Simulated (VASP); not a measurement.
# SrIr2 (Fd-3m) in VASP: single point with PBEsol

Aim: the single point of SrIr2 with PBEsol.

All numbers are computed with VASP 6.6.1; they aren't measurements. Logs are shortened: lines on timing, memory, paths and dates and some standing lists are left out, and cuts for length are marked.

## Step 1: The cell of the first run

Symmetry: Fd-3m, No. 227, cubic system. The conventional cell has a = 7.639 Å, b = 7.639 Å, c = 7.639 Å, α = 90.00°, β = 90.00°, γ = 90.00°. Within 4.2 Å of Sr (site symmetry -43m) lie 12 Ir at 3.17 Å and 4 Sr at 3.31 Å. Ir (site symmetry -3m) has 6 Ir at 2.70 Å and 6 Sr at 3.17 Å within 3.6 Å.

## Step 2: Single point, PBEsol

INCAR reads:

```
PREC = Accurate
ENCUT = 520
EDIFF = 1E-6
ISMEAR = 0
SIGMA = 0.1
LREAL = F
LASPH = T
NELM = 60
ALGO = Fast
ISIF = 2
LWAVE = F
LCHARG = F
GGA = PS
NBANDS = 37
```

KPOINTS reads:

```
regular mesh
0
Gamma
  8 8 8
```

POSCAR reads:

```
SrIr2
1.0
    0.0000000000      3.8195618802      3.8195618802
    3.8195618802      0.0000000000      3.8195618802
    3.8195618802      3.8195618802      0.0000000000
Sr Ir
2 4
Direct
    0.0000000000      0.0000000000      0.0000000000
    0.2500000000      0.2500000000      0.2500000000
    0.6250000000      0.6250000000      0.6250000000
    0.1250000000      0.6250000000      0.6250000000
    0.6250000000      0.6250000000      0.1250000000
    0.6250000000      0.1250000000      0.6250000000
```

Potentials or basis: VASP PAW PBE potentials, release 64 (Sr_sv, Ir).

Started as:

```bash
cat potpaw_PBE.64/Sr_sv/POTCAR potpaw_PBE.64/Ir/POTCAR > POTCAR
mpirun -np 1 vasp_std > vasp.out
```

OUTCAR:

```text
PREC = Accurate
   ENCUT = 520
   EDIFF = 1E-6
   ISMEAR = 0
   LREAL = F
   LASPH = T
   NELM = 60
   ISIF = 2
   GGA = PS

 ion  position               nearest neighbor table
   1  0.000  0.000  0.000-   6 3.17   4 3.17   3 3.17   3 3.17   5 3.17   5 3.17   3 3.17   4 3.17
                             6 3.17   4 3.17   5 3.17   6 3.17   2 3.31   2 3.31   2 3.31   2 3.31
   2  0.250  0.250  0.250-   4 3.17   6 3.17   6 3.17   3 3.17   4 3.17   6 3.17   3 3.17   4 3.17
                             5 3.17   3 3.17   5 3.17   5 3.17   1 3.31   1 3.31   1 3.31   1 3.31
   3  0.625  0.625  0.625-   4 2.70   5 2.70   6 2.70   5 2.70   6 2.70   4 2.70   1 3.17   2 3.17
                             1 3.17   2 3.17   1 3.17   2 3.17
   4  0.125  0.625  0.625-   3 2.70   5 2.70   6 2.70   3 2.70   5 2.70   6 2.70   2 3.17   1 3.17
                             2 3.17   1 3.17   1 3.17   2 3.17
   5  0.625  0.625  0.125-   3 2.70   3 2.70   4 2.70   6 2.70   6 2.70   4 2.70   1 3.17   2 3.17
                             1 3.17   2 3.17   1 3.17   2 3.17
   6  0.625  0.125  0.625-   3 2.70   5 2.70   3 2.70   4 2.70   5 2.70   4 2.70   1 3.17   2 3.17
                             2 3.17   1 3.17   1 3.17   2 3.17

  LATTYP: Found a face centered cubic cell.
 ALAT       =     7.6391237604

  Lattice vectors:

 A1 = (   0.0000000000,   3.8195618802,   3.8195618802)
 A2 = (   3.8195618802,   0.0000000000,   3.8195618802)
 A3 = (   3.8195618802,   3.8195618802,   0.0000000000)

Analysis of symmetry for initial positions (statically):
=====================================================================
 Subroutine PRICEL returns:
 Original cell was already a primitive cell.

 Routine SETGRP: Setting up the symmetry group for a
 face centered cubic supercell.

 Subroutine GETGRP returns: Found 48 space group operations
 (whereof 24 operations were pure point group operations)
 out of a pool of 48 trial point group operations.

The static configuration has the point symmetry T_d .
 The point group associated with its full space group is O_h .

Analysis of symmetry for dynamics (positions and initial velocities):
=====================================================================
 Subroutine PRICEL returns:
 Original cell was already a primitive cell.

 Routine SETGRP: Setting up the symmetry group for a
 face centered cubic supercell.

 Subroutine GETGRP returns: Found 48 space group operations
 (whereof 24 operations were pure point group operations)
 out of a pool of 48 trial point group operations.

The dynamic configuration has the point symmetry T_d .
 The point group associated with its full space group is O_h .

 Subroutine INISYM returns: Found 48 space group operations
 (whereof 24 operations are pure point group operations),
 and found     1 'primitive' translations

----------------------------------------------------------------------------------------

                                     Primitive cell

  volume of cell :     111.4476

  direct lattice vectors                    reciprocal lattice vectors
     0.000000000  3.819561880  3.819561880    -0.130905066  0.130905066  0.130905066
     3.819561880  0.000000000  3.819561880     0.130905066 -0.130905066  0.130905066
     3.819561880  3.819561880  0.000000000     0.130905066  0.130905066 -0.130905066

  length of vectors
     5.401676213  5.401676213  5.401676213     0.226734225  0.226734225  0.226734225

  position of ions in fractional coordinates (direct lattice)
     0.000000000  0.000000000  0.000000000
     0.250000000  0.250000000  0.250000000
     0.625000000  0.625000000  0.625000000
     0.125000000  0.625000000  0.625000000
     0.625000000  0.625000000  0.125000000
     0.625000000  0.125000000  0.625000000

  ion indices of the primitive-cell ions
   primitive index   ion index
                 1           1
                 2           2
                 3           3
                 4           4
                 5           5
                 6           6

----------------------------------------------------------------------------------------

 KPOINTS: regular mesh

Automatic generation of k-mesh.
 Grid dimensions read from file:
 generate k-points for:    8    8    8

 Generating k-lattice:

  Cartesian coordinates                     Fractional coordinates (reciprocal lattice)
    -0.016363133  0.016363133  0.016363133     0.125000000  0.000000000  0.000000000
     0.016363133 -0.016363133  0.016363133     0.000000000  0.125000000  0.000000000
     0.016363133  0.016363133 -0.016363133     0.000000000  0.000000000  0.125000000

  Length of vectors
     0.028341778  0.028341778  0.028341778

  Shift w.r.t. Gamma in fractional coordinates (k-lattice)
     0.000000000  0.000000000  0.000000000

 Subroutine IBZKPT returns following result:
 ===========================================

 Found     29 irreducible k-points:

 Following reciprocal coordinates:
            Coordinates               Weight
  0.000000  0.000000  0.000000      1.000000
  0.125000  0.000000  0.000000      8.000000
  0.250000  0.000000  0.000000      8.000000
  0.375000  0.000000  0.000000      8.000000
  0.500000  0.000000  0.000000      4.000000
  0.125000  0.125000  0.000000      6.000000
[... 16 lines left out ...]
  0.500000  0.250000  0.125000     48.000000
 -0.375000  0.250000  0.125000     24.000000
 [... further k-points ...]
   k-points           NKPTS =     29   k-points in BZ     NKDIM =     29   number of bands    NBANDS=     37
   number of dos      NEDOS =    301   number of ions     NIONS =      6
   total plane-waves  NPLWV =  64000
   dimension x,y,z NGX =    40 NGY =   40 NGZ =   40
   dimension x,y,z NGXF=    80 NGYF=   80 NGZF=   80
   ions per type =               2   4
   NGX,Y,Z   is equivalent  to a cutoff of  12.31, 12.31, 12.31 a.u.
   NGXF,Y,Z  is equivalent  to a cutoff of  24.62, 24.62, 24.62 a.u.
 SYSTEM =  unknown system
   PREC   = accura    normal or accurate (medium, high low for compatibility)
   ISTART =      0    job   : 0-new  1-cont  2-samecut
   ICHARG =      2    charge: 1-file 2-atom 10-const
   ISPIN  =      1    spin polarized calculation?
   LNONCOLLINEAR =      F non collinear calculations
   LSORBIT =      F    spin-orbit coupling
   LASPH  =      T    aspherical Exc in radial PAW
   ENCUT  =  520.0 eV  38.22 Ry    6.18 a.u.  10.04 10.04 10.04*2*pi/ulx,y,z
   NELM   =     60;   NELMIN=  2; NELMDL= -5     # of ELM steps
   EDIFF  = 0.1E-05   stopping-criterion for ELM
   LREAL  =      F    real-space projection
   EDIFFG = 0.1E-04   stopping-criterion for IOM
   NSW    =      0    number of steps for IOM
   IBRION =     -1    ionic relax: 0-MD 1-quasi-New 2-CG
   NFREE  =      0    steps in history (QN), initial steepest desc. (CG)
   ISIF   =      2    stress and relaxation
   ISYM   =      2    0-nonsym 1-usesym 2-fastsym
   POTIM  = 0.5000    time-step for ionic-motion
   TEBEG  =    0.0;   TEEND  =   0.0 temperature during run
   PSTRESS=    0.0 pullay stress
   NELECT =      56.0000    total number of electrons
   NUPDOWN=      -1.0000    fix difference up-down
   EMIN   =  10.00;   EMAX   =-10.00  energy-range for DOS
   EFERMI =   0.00;   METHOD = LEGACY
   ISMEAR =     0;   SIGMA  =   0.10  broadening in eV -4-tet -1-fermi 0-gaus
   EFERMI_NEDOS =   21; number of points for ismear=-14 and -15
   IALGO  =     68    algorithm
   IMIX   =      4    mixing-type and parameters
     AMIX     =   0.40;   BMIX     =  1.00
     AMIX_MAG =   1.60;   BMIX_MAG =  1.00
  volume/ion in A,a.u.               =      18.57       125.35
  Fermi-wavevector in a.u.,A,eV,Ry     =   1.301509  2.459496 23.047270  1.693927
  Thomas-Fermi vector in A             =   2.432638
   LORBIT       =      0    0 simple, 1 ext, 2 COOP (PROOUT), +10 PAW based schemes
   GGA     = PS    functional components
   LHFCALC =     F    Hartree Fock is set to
   AEXX    =    0.0000 exact exchange contribution
   IVDW    =     0    specifies the selected vdW correction
   LEPSILON=     F    determine dielectric tensor
   LRPA    =     F    only Hartree local field effects (RPA)
 non-spin polarized calculation
 RMM-DIIS sequential band-by-band and
 Gauss-broadening in eV      SIGMA  =   0.10
  energy-cutoff  :      520.00
  volume of cell :      111.45
 maximum number of plane-waves:      3028
   NGX = 21   NGY = 21   NGZ = 21

 number of electron      56.0000003 magnetization

 Free energy of the ion-electron system (eV)
  ---------------------------------------------------
  ext. energy  EPLUGINS =         0.00000000
  ---------------------------------------------------
  free energy    TOTEN  =       -44.35399481 eV

  energy without entropy =      -44.31999422  energy(sigma->0) =      -44.33699451

 E-fermi :   6.1016     XC(G=0): -12.1344

 val. band max:        6.0925562393   @ k =   0.5000   0.1250   0.0000
 cond. band min:       6.1270635035   @ k =   0.5000   0.0000   0.0000
 fundamental gap:      0.0345072643
 Fermi energy:         6.1016172703

 k-point     1 :       0.0000    0.0000    0.0000
  band No.  band energies     occupation
      1     -27.7842      2.00000
      2     -27.5487      2.00000
      3     -10.2450      2.00000
      4     -10.2450      2.00000
      5     -10.2450      2.00000
      6      -9.6589      2.00000
[... 29 lines left out ...]
     36      10.8338      0.00000
     37      10.8338      0.00000

 k-point     2 :       0.1250    0.0000    0.0000
  band No.  band energies     occupation
      1     -27.7772      2.00000
      2     -27.5556      2.00000
      3     -10.2517      2.00000
      4     -10.2517      2.00000
      5     -10.2396      2.00000
      6      -9.6771      2.00000
[... 29 lines left out ...]
     36      10.7012      0.00000
     37      10.7081      0.00000
[... 838 lines left out ...]
     36      10.2492      0.00000
     37      10.4873      0.00000

 k-point    24 :      -0.3750    0.2500    0.1250
  band No.  band energies     occupation
      1     -27.7062      2.00000
      2     -27.6254      2.00000
      3     -10.4150      2.00000
      4     -10.3214      2.00000
      5     -10.1253      2.00000
      6      -9.7902      2.00000
[... 29 lines left out ...]
     36      10.2552      0.00000
     37      11.1086      0.00000

 [... further k-points ...]

------------------------ aborting loop because EDIFF is reached ----------------------------------------

  FORCE on cell =-STRESS in cart. coord.  units (eV):
  Direction    XX          YY          ZZ          XY          YZ          ZX
  --------------------------------------------------------------------------------------
  -------------------------------------------------------------------------------------
  Total        0.4199123      0.4199123      0.4199123      0.0000000     -0.0000000     -0.0000000
  in kB        6.0366847      6.0366847      6.0366847      0.0000000     -0.0000000     -0.0000000
  external PRESSURE =       6.0366847 kB  Pullay stress =       0.0000000 kB

 VOLUME and BASIS-vectors are now :
 -----------------------------------------------------------------------------
  energy-cutoff  :      520.00
  volume of cell :      111.45
      direct lattice vectors                 reciprocal lattice vectors
     0.000000000  3.819561880  3.819561880    -0.130905066  0.130905066  0.130905066
     3.819561880  0.000000000  3.819561880     0.130905066 -0.130905066  0.130905066
     3.819561880  3.819561880  0.000000000     0.130905066  0.130905066 -0.130905066

 POSITION                                       TOTAL-FORCE (eV/Angst)
 -----------------------------------------------------------------------------------
      0.00000      0.00000      0.00000         0.000000      0.000000      0.000000
      1.90978      1.90978      1.90978        -0.000000     -0.000000     -0.000000
      4.77445      4.77445      4.77445        -0.000000      0.000000     -0.000000
      4.77445      2.86467      2.86467        -0.000000      0.000000     -0.000000
      2.86467      2.86467      4.77445        -0.000000      0.000000     -0.000000
      2.86467      4.77445      2.86467        -0.000000      0.000000     -0.000000
 -----------------------------------------------------------------------------------
    total drift:                                0.000000      0.000000      0.000000

  FREE ENERGIE OF THE ION-ELECTRON SYSTEM (eV)
  ---------------------------------------------------
  free  energy   TOTEN  =       -44.3539948050 eV

  energy  without entropy=      -44.3199942217  energy(sigma->0) =      -44.33699451
```

Wall time 1.7 min (1 thread of Intel Xeon 6975P-C (Granite Rapids), shared host); peak memory 0.3 GiB.

Results:

* Free energy: -44.3540 eV
* Pressure: 0.6 GPa
* Band gap on the k mesh: zero (band 28 reaches 6.93 eV, above the bottom of band 29 at 5.92 eV)

Caveat: the PAW data sets were made with another functional, which shifts forces and pressure a little; spin-orbit coupling is left out, which moves the levels of the heavy elements.
